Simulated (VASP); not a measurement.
# KLuS2 (R-3m) in VASP: a series of runs

The runs below take KLuS2 through electric field gradients, with LDA.

Everything below comes from runs of VASP 6.6.1. Logs are shortened: lines on timing, memory, paths and dates and some standing lists are left out, and cuts for length are marked.

## Step 1: The cell of the first run

It takes space group R-3m (No. 166, trigonal). Conventional cell: a = 3.896 Å, b = 3.896 Å, c = 21.575 Å, α = 90.00°, β = 90.00°, γ = 120.00°. K (site symmetry -3m) has 6 S at 3.11 Å and 6 K at 3.90 Å and 6 Lu at 4.24 Å within 4.3 Å. Within 3.5 Å of Lu (site symmetry -3m) lie 6 S at 2.67 Å. Within 3.5 Å of S (site symmetry 3m) lie 3 Lu at 2.67 Å and 3 K at 3.11 Å.

## Step 2: Electric field gradients, LDA (23.63 Å³/atom)

INCAR reads:

```
ALGO = Normal
EDIFF = 1E-8
ENCUT = 520
GGA = CA
ISIF = 2
ISMEAR = -1
LASPH = True
LCHARG = False
LEFG = True
LREAL = False
LWAVE = False
NBANDS = 31
NELM = 80
PREC = Accurate
SIGMA = 0.01
```

KPOINTS reads:

```
k-points
0
Gamma
  7 7 7
```

POSCAR reads:

```
KLuS2
1.0
    1.9478155096      1.1245718088      7.1917999487
   -1.9478155096      1.1245718088      7.1917999487
    0.0000000000     -2.2491436175      7.1917999487
K Lu S
1 1 2
Direct
    0.0000000000      0.0000000000      0.0000000000
    0.5000000000      0.5000000000      0.5000000000
    0.2336900000      0.2336900000      0.2336900000
    0.7663100000      0.7663100000      0.7663100000
```

Potentials or basis: VASP PAW PBE potentials, release 64 (K_sv, Lu, S).

Launch:

```sh
$ cat potpaw_PBE.64/K_sv/POTCAR potpaw_PBE.64/Lu/POTCAR potpaw_PBE.64/S/POTCAR > POTCAR
$ mpirun -np 1 vasp_std > vasp.out
```

OUTCAR:

```text
EDIFF = 1E-8
   ENCUT = 520
   GGA = CA
   ISIF = 2
   ISMEAR = -1
   LASPH = True
   LREAL = False
   NELM = 80
   PREC = Accurate

 ion  position               nearest neighbor table
   1  0.000  0.000  0.000-   4 3.11   3 3.11   4 3.11   4 3.11   3 3.11   3 3.11
   2  0.500  0.500  0.500-   3 2.67   4 2.67   3 2.67   3 2.67   4 2.67   4 2.67
   3  0.234  0.234  0.234-   2 2.67   2 2.67   2 2.67   1 3.11   1 3.11   1 3.11
   4  0.766  0.766  0.766-   2 2.67   2 2.67   2 2.67   1 3.11   1 3.11   1 3.11

  LATTYP: Found a trigonal (rhomboedric) cell.
 ALAT       =     7.5352925301
 COS(alpha) =     0.8663634051

  Lattice vectors:

 A1 = (   1.9478155096,   1.1245718088,   7.1917999487)
 A2 = (  -1.9478155096,   1.1245718088,   7.1917999487)
 A3 = (   0.0000000000,  -2.2491436175,   7.1917999487)

Analysis of symmetry for initial positions (statically):
=====================================================================
 Subroutine PRICEL returns:
 Original cell was already a primitive cell.

 Routine SETGRP: Setting up the symmetry group for a
 trigonal (rhombohedral) supercell.

 Subroutine GETGRP returns: Found 12 space group operations
 (whereof 12 operations were pure point group operations)
 out of a pool of 12 trial point group operations.

The static configuration has the point symmetry D_3d.

Analysis of symmetry for dynamics (positions and initial velocities):
=====================================================================
 Subroutine PRICEL returns:
 Original cell was already a primitive cell.

 Routine SETGRP: Setting up the symmetry group for a
 trigonal (rhombohedral) supercell.

 Subroutine GETGRP returns: Found 12 space group operations
 (whereof 12 operations were pure point group operations)
 out of a pool of 12 trial point group operations.

The dynamic configuration has the point symmetry D_3d.

 Subroutine INISYM returns: Found 12 space group operations
 (whereof 12 operations are pure point group operations),
 and found     1 'primitive' translations

----------------------------------------------------------------------------------------

                                     Primitive cell

  volume of cell :      94.5200

  direct lattice vectors                    reciprocal lattice vectors
     1.947815510  1.124571809  7.191799949     0.256697823  0.148204557  0.046349083
    -1.947815510  1.124571809  7.191799949    -0.256697823  0.148204557  0.046349083
     0.000000000 -2.249143618  7.191799949     0.000000000 -0.296409114  0.046349083

  length of vectors
     7.535292530  7.535292530  7.535292530     0.300011000  0.300011000  0.300011000

  position of ions in fractional coordinates (direct lattice)
     0.000000000  0.000000000  0.000000000
     0.500000000  0.500000000  0.500000000
     0.233690000  0.233690000  0.233690000
     0.766310000  0.766310000  0.766310000

  ion indices of the primitive-cell ions
   primitive index   ion index
                 1           1
                 2           2
                 3           3
                 4           4

----------------------------------------------------------------------------------------

 KPOINTS: k-points

Automatic generation of k-mesh.
 Grid dimensions read from file:
 generate k-points for:    7    7    7

 Generating k-lattice:

  Cartesian coordinates                     Fractional coordinates (reciprocal lattice)
     0.036671118  0.021172080  0.006621298     0.142857143  0.000000000  0.000000000
    -0.036671118  0.021172080  0.006621298     0.000000000  0.142857143  0.000000000
     0.000000000 -0.042344159  0.006621298     0.000000000  0.000000000  0.142857143

  Length of vectors
     0.042858714  0.042858714  0.042858714

  Shift w.r.t. Gamma in fractional coordinates (k-lattice)
[... 37 lines left out ...]
   dimension x,y,z NGX =    56 NGY =   56 NGZ =   56
   dimension x,y,z NGXF=   112 NGYF=  112 NGZF=  112
   ions per type =               1   1   2
   NGX,Y,Z   is equivalent  to a cutoff of  12.35, 12.35, 12.35 a.u.
   NGXF,Y,Z  is equivalent  to a cutoff of  24.71, 24.71, 24.71 a.u.
 SYSTEM =  unknown system
   PREC   = accura    normal or accurate (medium, high low for compatibility)
   ISTART =      0    job   : 0-new  1-cont  2-samecut
   ICHARG =      2    charge: 1-file 2-atom 10-const
   ISPIN  =      1    spin polarized calculation?
   LNONCOLLINEAR =      F non collinear calculations
   LSORBIT =      F    spin-orbit coupling
   LASPH  =      T    aspherical Exc in radial PAW
   ENCUT  =  520.0 eV  38.22 Ry    6.18 a.u.  14.01 14.01 14.01*2*pi/ulx,y,z
   NELM   =     80;   NELMIN=  2; NELMDL= -5     # of ELM steps
   EDIFF  = 0.1E-07   stopping-criterion for ELM
   LREAL  =      F    real-space projection
   EDIFFG = 0.1E-06   stopping-criterion for IOM
   NSW    =      0    number of steps for IOM
   IBRION =     -1    ionic relax: 0-MD 1-quasi-New 2-CG
   NFREE  =      0    steps in history (QN), initial steepest desc. (CG)
   ISIF   =      2    stress and relaxation
   ISYM   =      2    0-nonsym 1-usesym 2-fastsym
   POTIM  = 0.5000    time-step for ionic-motion
   TEBEG  =    0.0;   TEEND  =   0.0 temperature during run
   PSTRESS=    0.0 pullay stress
   NELECT =      46.0000    total number of electrons
   NUPDOWN=      -1.0000    fix difference up-down
   EMIN   =  10.00;   EMAX   =-10.00  energy-range for DOS
   EFERMI =   0.00;   METHOD = LEGACY
   ISMEAR =    -1;   SIGMA  =   0.01  broadening in eV -4-tet -1-fermi 0-gaus
   EFERMI_NEDOS =   21; number of points for ismear=-14 and -15
   IALGO  =     38    algorithm
   IMIX   =      4    mixing-type and parameters
     AMIX     =   0.40;   BMIX     =  1.00
     AMIX_MAG =   1.60;   BMIX_MAG =  1.00
  volume/ion in A,a.u.               =      23.63       159.46
  Fermi-wavevector in a.u.,A,eV,Ry     =   1.287714  2.433427 22.561288  1.658208
  Thomas-Fermi vector in A             =   2.419712
   LORBIT       =      0    0 simple, 1 ext, 2 COOP (PROOUT), +10 PAW based schemes
   GGA     = CA    functional components
   LHFCALC =     F    Hartree Fock is set to
   AEXX    =    0.0000 exact exchange contribution
   IVDW    =     0    specifies the selected vdW correction
   LEPSILON=     F    determine dielectric tensor
   LRPA    =     F    only Hartree local field effects (RPA)
 non-spin polarized calculation
  energy-cutoff  :      520.00
  volume of cell :       94.52
 maximum number of plane-waves:      2561
   NGX = 29   NGY = 29   NGZ = 29

 number of electron      46.0000007 magnetization

 Free energy of the ion-electron system (eV)
  ---------------------------------------------------
  ext. energy  EPLUGINS =         0.00000000
  ---------------------------------------------------
  free energy    TOTEN  =       -23.49009069 eV

  energy without entropy =      -23.49009069  energy(sigma->0) =      -23.49009069

 E-fermi :   2.0198     XC(G=0):  -9.9356

 val. band max:        1.8145655658   @ k =   0.0000   0.0000   0.0000
 cond. band min:       3.8276310952   @ k =  -0.4286  -0.4286   0.1429
 fundamental gap:      2.0130655294
 Fermi energy:         2.0198099805

 k-point     1 :       0.0000    0.0000    0.0000
  band No.  band energies     occupation
      1     -52.8504      2.00000
      2     -26.8875      2.00000
      3     -23.8007      2.00000
      4     -23.6844      2.00000
      5     -23.6844      2.00000
      6     -10.9373      2.00000
[... 805 lines left out ...]
     30       8.3877      0.00000
     31       8.9331      0.00000

 [... further k-points ...]

------------------------ aborting loop because EDIFF is reached ----------------------------------------

  FORCE on cell =-STRESS in cart. coord.  units (eV):
  Direction    XX          YY          ZZ          XY          YZ          ZX
  --------------------------------------------------------------------------------------
  -------------------------------------------------------------------------------------
  Total       -0.7328919     -0.7328919     -0.7708738      0.0000000     -0.0000000      0.0000000
  in kB      -12.4230042    -12.4230042    -13.0668223      0.0000000     -0.0000000      0.0000000
  external PRESSURE =     -12.6376102 kB  Pullay stress =       0.0000000 kB

 VOLUME and BASIS-vectors are now :
 -----------------------------------------------------------------------------
  energy-cutoff  :      520.00
  volume of cell :       94.52
      direct lattice vectors                 reciprocal lattice vectors
     1.947815510  1.124571809  7.191799949     0.256697823  0.148204557  0.046349083
    -1.947815510  1.124571809  7.191799949    -0.256697823  0.148204557  0.046349083
     0.000000000 -2.249143618  7.191799949     0.000000000 -0.296409114  0.046349083

 POSITION                                       TOTAL-FORCE (eV/Angst)
 -----------------------------------------------------------------------------------
      0.00000      0.00000      0.00000         0.000000     -0.000000     -0.000000
      0.00000      0.00000     10.78770        -0.000000      0.000000     -0.000000
      0.00000      0.00000      5.04196         0.000000     -0.000000     -0.034146
      0.00000      0.00000     16.53344         0.000000      0.000000      0.034146
 -----------------------------------------------------------------------------------
    total drift:                               -0.000000     -0.000000      0.000000

  FREE ENERGIE OF THE ION-ELECTRON SYSTEM (eV)
  ---------------------------------------------------
  free  energy   TOTEN  =       -23.4900906887 eV

  energy  without entropy=      -23.4900906887  energy(sigma->0) =      -23.49009069

 Electric field gradients (V/A^2)
---------------------------------------------------------------------
 ion       V_xx      V_yy      V_zz      V_xy      V_xz      V_yz
---------------------------------------------------------------------
   1      10.041    10.041   -20.082     0.000     0.000    -0.000
   2     -13.211   -13.211    26.422     0.000    -0.000    -0.000
   3       0.649     0.649    -1.298     0.000    -0.000    -0.000
   4       0.649     0.649    -1.298    -0.000     0.000    -0.000
---------------------------------------------------------------------

 Electric field gradients after diagonalization (V/A^2)
 (convention: |V_zz| > |V_xx| > |V_yy|)
----------------------------------------------------------------------
 ion       V_xx      V_yy      V_zz     asymmetry (V_yy - V_xx)/ V_zz
----------------------------------------------------------------------
   1      10.041    10.041   -20.082       0.000
   2     -13.211   -13.211    26.422       0.000
   3       0.649     0.649    -1.298       0.000
   4       0.649     0.649    -1.298       0.000
----------------------------------------------------------------------

           NMR quadrupolar parameters

 Cq : quadrupolar parameter    Cq=e*Q*V_zz/h
 eta: asymmetry parameters     (V_yy - V_xx)/ V_zz
 Q  : nuclear electric quadrupole moment in mb (millibarn)
----------------------------------------------------------------------
 ion       Cq(MHz)       eta       Q (mb)
----------------------------------------------------------------------
   1      -0.049       0.000       1.000
   2       0.064       0.000       1.000
   3      -0.003       0.000       1.000
   4      -0.003       0.000       1.000
----------------------------------------------------------------------
```

Run time: 6.4 min. Hardware: 1 thread of Intel Xeon Platinum 8488C (Sapphire Rapids), shared host; peak memory 0.42 GiB.

Results:

```yaml
Free_energy: -23.4901 eV
Pressure: -1.3 GPa
Largest_force: 0.034 eV/Å
Band_gap_on_the_k_mesh: 2.01 eV (least direct gap 2.87 eV)
Largest_electric_field_gradient_by_atom: K -20.1; Lu +26.4; S -1.3 V/Å²
```

Forces on the atoms (eV/Å):
```
K    0.000  0.000  0.000
Lu   0.000  0.000  0.000
S    0.000  0.000 -0.034
S    0.000  0.000  0.034
```

Electric field gradients, principal values (V/Å²):
```csv
atom,least,middle,greatest (by size)
1 K,10.041,10.041,-20.082
2 Lu,-13.211,-13.211,26.422
3 S,0.649,0.649,-1.298
4 S,0.649,0.649,-1.298
```

Caveat: without QUAD_EFG the Cq values of the log hold for a quadrupole moment of 1 mb, not for the nuclei; the PAW data sets were made with another functional, which shifts forces and pressure a little; spin-orbit coupling is left out, which moves the levels of the heavy elements; an odd mesh through Γ misses points on the zone boundary, where band edges can lie.

## Step 3: Electric field gradients, LDA (24.37 Å³/atom)

This run uses another cell than the first one, of 24.37 Å³/atom.

INCAR reads:

```
SYSTEM = KLuS2
ALGO = Normal
EDIFF = 1E-8
ENCUT = 520
GGA = CA
ISIF = 2
ISMEAR = -1
LASPH = .True.
LCHARG = .False.
LEFG = .True.
LREAL = .False.
LWAVE = .False.
NBANDS = 31
NELM = 60
PREC = Accurate
SIGMA = 0.01
```

KPOINTS reads:

```
k-points
0
Gamma
  7 7 7
  0 0 0
```

POSCAR reads:

```
KLuS2
1.0
    1.9678974975      1.1361661499      7.2659474433
   -1.9678974975      1.1361661499      7.2659474433
    0.0000000000     -2.2723322998      7.2659474433
K Lu S
1 1 2
Direct
    0.0000000000      0.0000000000      0.0000000000
    0.5000000000      0.5000000000      0.5000000000
    0.2336900000      0.2336900000      0.2336900000
    0.7663100000      0.7663100000      0.7663100000
```

Potentials or basis: VASP PAW PBE potentials, release 64 (K_sv, Lu, S).

Launch:

```sh
$ cat potpaw_PBE.64/K_sv/POTCAR potpaw_PBE.64/Lu/POTCAR potpaw_PBE.64/S/POTCAR > POTCAR
$ mpirun -np 1 vasp_std > vasp.out
```

OUTCAR:

```text
SYSTEM = KLuS2
   EDIFF = 1E-8
   ENCUT = 520
   GGA = CA
   ISIF = 2
   ISMEAR = -1
   LASPH = .True.
   LREAL = .False.
   NELM = 60
   PREC = Accurate

 ion  position               nearest neighbor table
   1  0.000  0.000  0.000-   4 3.14   3 3.14   4 3.14   4 3.14   3 3.14   3 3.14
   2  0.500  0.500  0.500-   3 2.70   4 2.70   3 2.70   3 2.70   4 2.70   4 2.70
   3  0.234  0.234  0.234-   2 2.70   2 2.70   2 2.70   1 3.14   1 3.14   1 3.14
   4  0.766  0.766  0.766-   2 2.70   2 2.70   2 2.70   1 3.14   1 3.14   1 3.14

  LATTYP: Found a trigonal (rhomboedric) cell.
 ALAT       =     7.6129814350
 COS(alpha) =     0.8663634051
[... 1046 lines left out ...]
 ion       V_xx      V_yy      V_zz      V_xy      V_xz      V_yz
---------------------------------------------------------------------
   1       9.747     9.747   -19.494    -0.000    -0.000    -0.000
   2     -13.763   -13.763    27.525     0.000     0.000    -0.000
   3       0.816     0.816    -1.633     0.000     0.000    -0.000
   4       0.816     0.816    -1.633    -0.000    -0.000    -0.000
---------------------------------------------------------------------

 Electric field gradients after diagonalization (V/A^2)
 (convention: |V_zz| > |V_xx| > |V_yy|)
----------------------------------------------------------------------
 ion       V_xx      V_yy      V_zz     asymmetry (V_yy - V_xx)/ V_zz
----------------------------------------------------------------------
   1       9.747     9.747   -19.494       0.000
   2     -13.763   -13.763    27.525       0.000
   3       0.816     0.816    -1.633       0.000
   4       0.816     0.816    -1.633       0.000
----------------------------------------------------------------------

           NMR quadrupolar parameters

 Cq : quadrupolar parameter    Cq=e*Q*V_zz/h
 eta: asymmetry parameters     (V_yy - V_xx)/ V_zz
 Q  : nuclear electric quadrupole moment in mb (millibarn)
----------------------------------------------------------------------
 ion       Cq(MHz)       eta       Q (mb)
----------------------------------------------------------------------
   1      -0.047       0.000       1.000
   2       0.067       0.000       1.000
   3      -0.004       0.000       1.000
   4      -0.004       0.000       1.000
----------------------------------------------------------------------
```

OSZICAR:

```text
N       E                     dE             d eps       ncg     rms          rms(c)
DAV:   1     0.329421145890E+03    0.32942E+03   -0.19264E+04  3935   0.394E+03
DAV:   2     0.180441176065E+02   -0.31138E+03   -0.29362E+03  3287   0.638E+02
DAV:   3    -0.214391253740E+02   -0.39483E+02   -0.38811E+02  3705   0.124E+02
DAV:   4    -0.244656703223E+02   -0.30265E+01   -0.30069E+01  4584   0.327E+01
DAV:   5    -0.245610638728E+02   -0.95394E-01   -0.95292E-01  4005   0.437E+00    0.853E+00
DAV:   6    -0.234479401988E+02    0.11131E+01   -0.17199E+00  4367   0.701E+01    0.530E+00
DAV:   7    -0.234874499525E+02   -0.39510E-01   -0.27195E+00  3702   0.761E+00    0.347E+00
DAV:   8    -0.234524536696E+02    0.34996E-01   -0.29916E-01  3827   0.601E+00    0.160E+00
DAV:   9    -0.234507397874E+02    0.17139E-02   -0.24075E-02  3886   0.174E+00    0.205E-01
DAV:  10    -0.234509889987E+02   -0.24921E-03   -0.29117E-03  4467   0.358E-01    0.135E-01
DAV:  11    -0.234510551905E+02   -0.66192E-04   -0.25206E-04  4013   0.105E-01    0.488E-02
DAV:  12    -0.234510701082E+02   -0.14918E-04   -0.47461E-05  4244   0.696E-02    0.119E-02
DAV:  13    -0.234510713305E+02   -0.12223E-05   -0.11113E-05  4217   0.216E-02    0.366E-03
DAV:  14    -0.234510715640E+02   -0.23347E-06   -0.93895E-07  3622   0.603E-03    0.198E-03
DAV:  15    -0.234510715839E+02   -0.19912E-07   -0.18860E-07  4130   0.483E-03    0.974E-04
DAV:  16    -0.234510715960E+02   -0.12056E-07   -0.61104E-08  3334   0.262E-03    0.469E-04
DAV:  17    -0.234510715937E+02    0.22919E-08   -0.69775E-09  2253   0.152E-03
   1 F= -.23451072E+02 E0= -.23451072E+02  d E =-.147203E-14
```

stdout:

```text
POSCAR found type information on POSCAR K LuS
 POSCAR found :  3 types and       4 ions
 scaLAPACK will be used
 -----------------------------------------------------------------------------
|                                                                             |
|                                                                             |
|     You enforced a specific xc type in the INCAR file but a different       |
|     I HOPE YOU KNOW WHAT YOU ARE DOING!                                     |
|                                                                             |
 -----------------------------------------------------------------------------

 LDA part: xc-table for (Slater(with rela. corr.)+CA(PZ))
 , standard interpolation
 POSCAR, INCAR and KPOINTS ok, starting setup
 FFT: planning ... GRIDC
 FFT: planning ... GRID_SOFT
 FFT: planning ... GRID
 WAVECAR not read
 entering main loop
ion   1

ion   2

ion   3

ion   4
```

It took 7.8 min on 1 thread of Intel Xeon Platinum 8488C (Sapphire Rapids), shared host; peak memory 0.45 GiB.

What came out:

- Free energy: -23.4511 eV
- Pressure: -3.0 GPa
- Largest force: 0.203 eV/Å
- Band gap on the k mesh: 2.08 eV (least direct gap 2.92 eV)
- Largest electric field gradient by atom: K -19.5; Lu +27.5; S -1.6 V/Å²

Forces on the atoms (eV/Å):
```
K    0.000  0.000  0.000
Lu   0.000  0.000  0.000
S    0.000  0.000 -0.203
S    0.000  0.000  0.203
```

Levels at points of the mesh, in eV from the valence-band top:
| k point | band 21 | band 22 | band 23 | band 24 | band 25 | band 26 |
| --- | --- | --- | --- | --- | --- | --- |
| (0.00, 0.00, 0.00) | -0.35 | 0.00 | 0.00 | 3.31 | 3.50 | 3.50 |

Electric field gradients, principal values (V/Å²):
```tsv
atom	least	middle	greatest (by size)
1 K	9.747	9.747	-19.494
2 Lu	-13.763	-13.763	27.525
3 S	0.816	0.816	-1.633
4 S	0.816	0.816	-1.633
```

Caveat: the cell stands under tension; without QUAD_EFG the Cq values of the log hold for a quadrupole moment of 1 mb, not for the nuclei; the PAW data sets were made with another functional, which shifts forces and pressure a little; spin-orbit coupling is left out, which moves the levels of the heavy elements; an odd mesh through Γ misses points on the zone boundary, where band edges can lie.

(Part 1 of 2 ends here.)
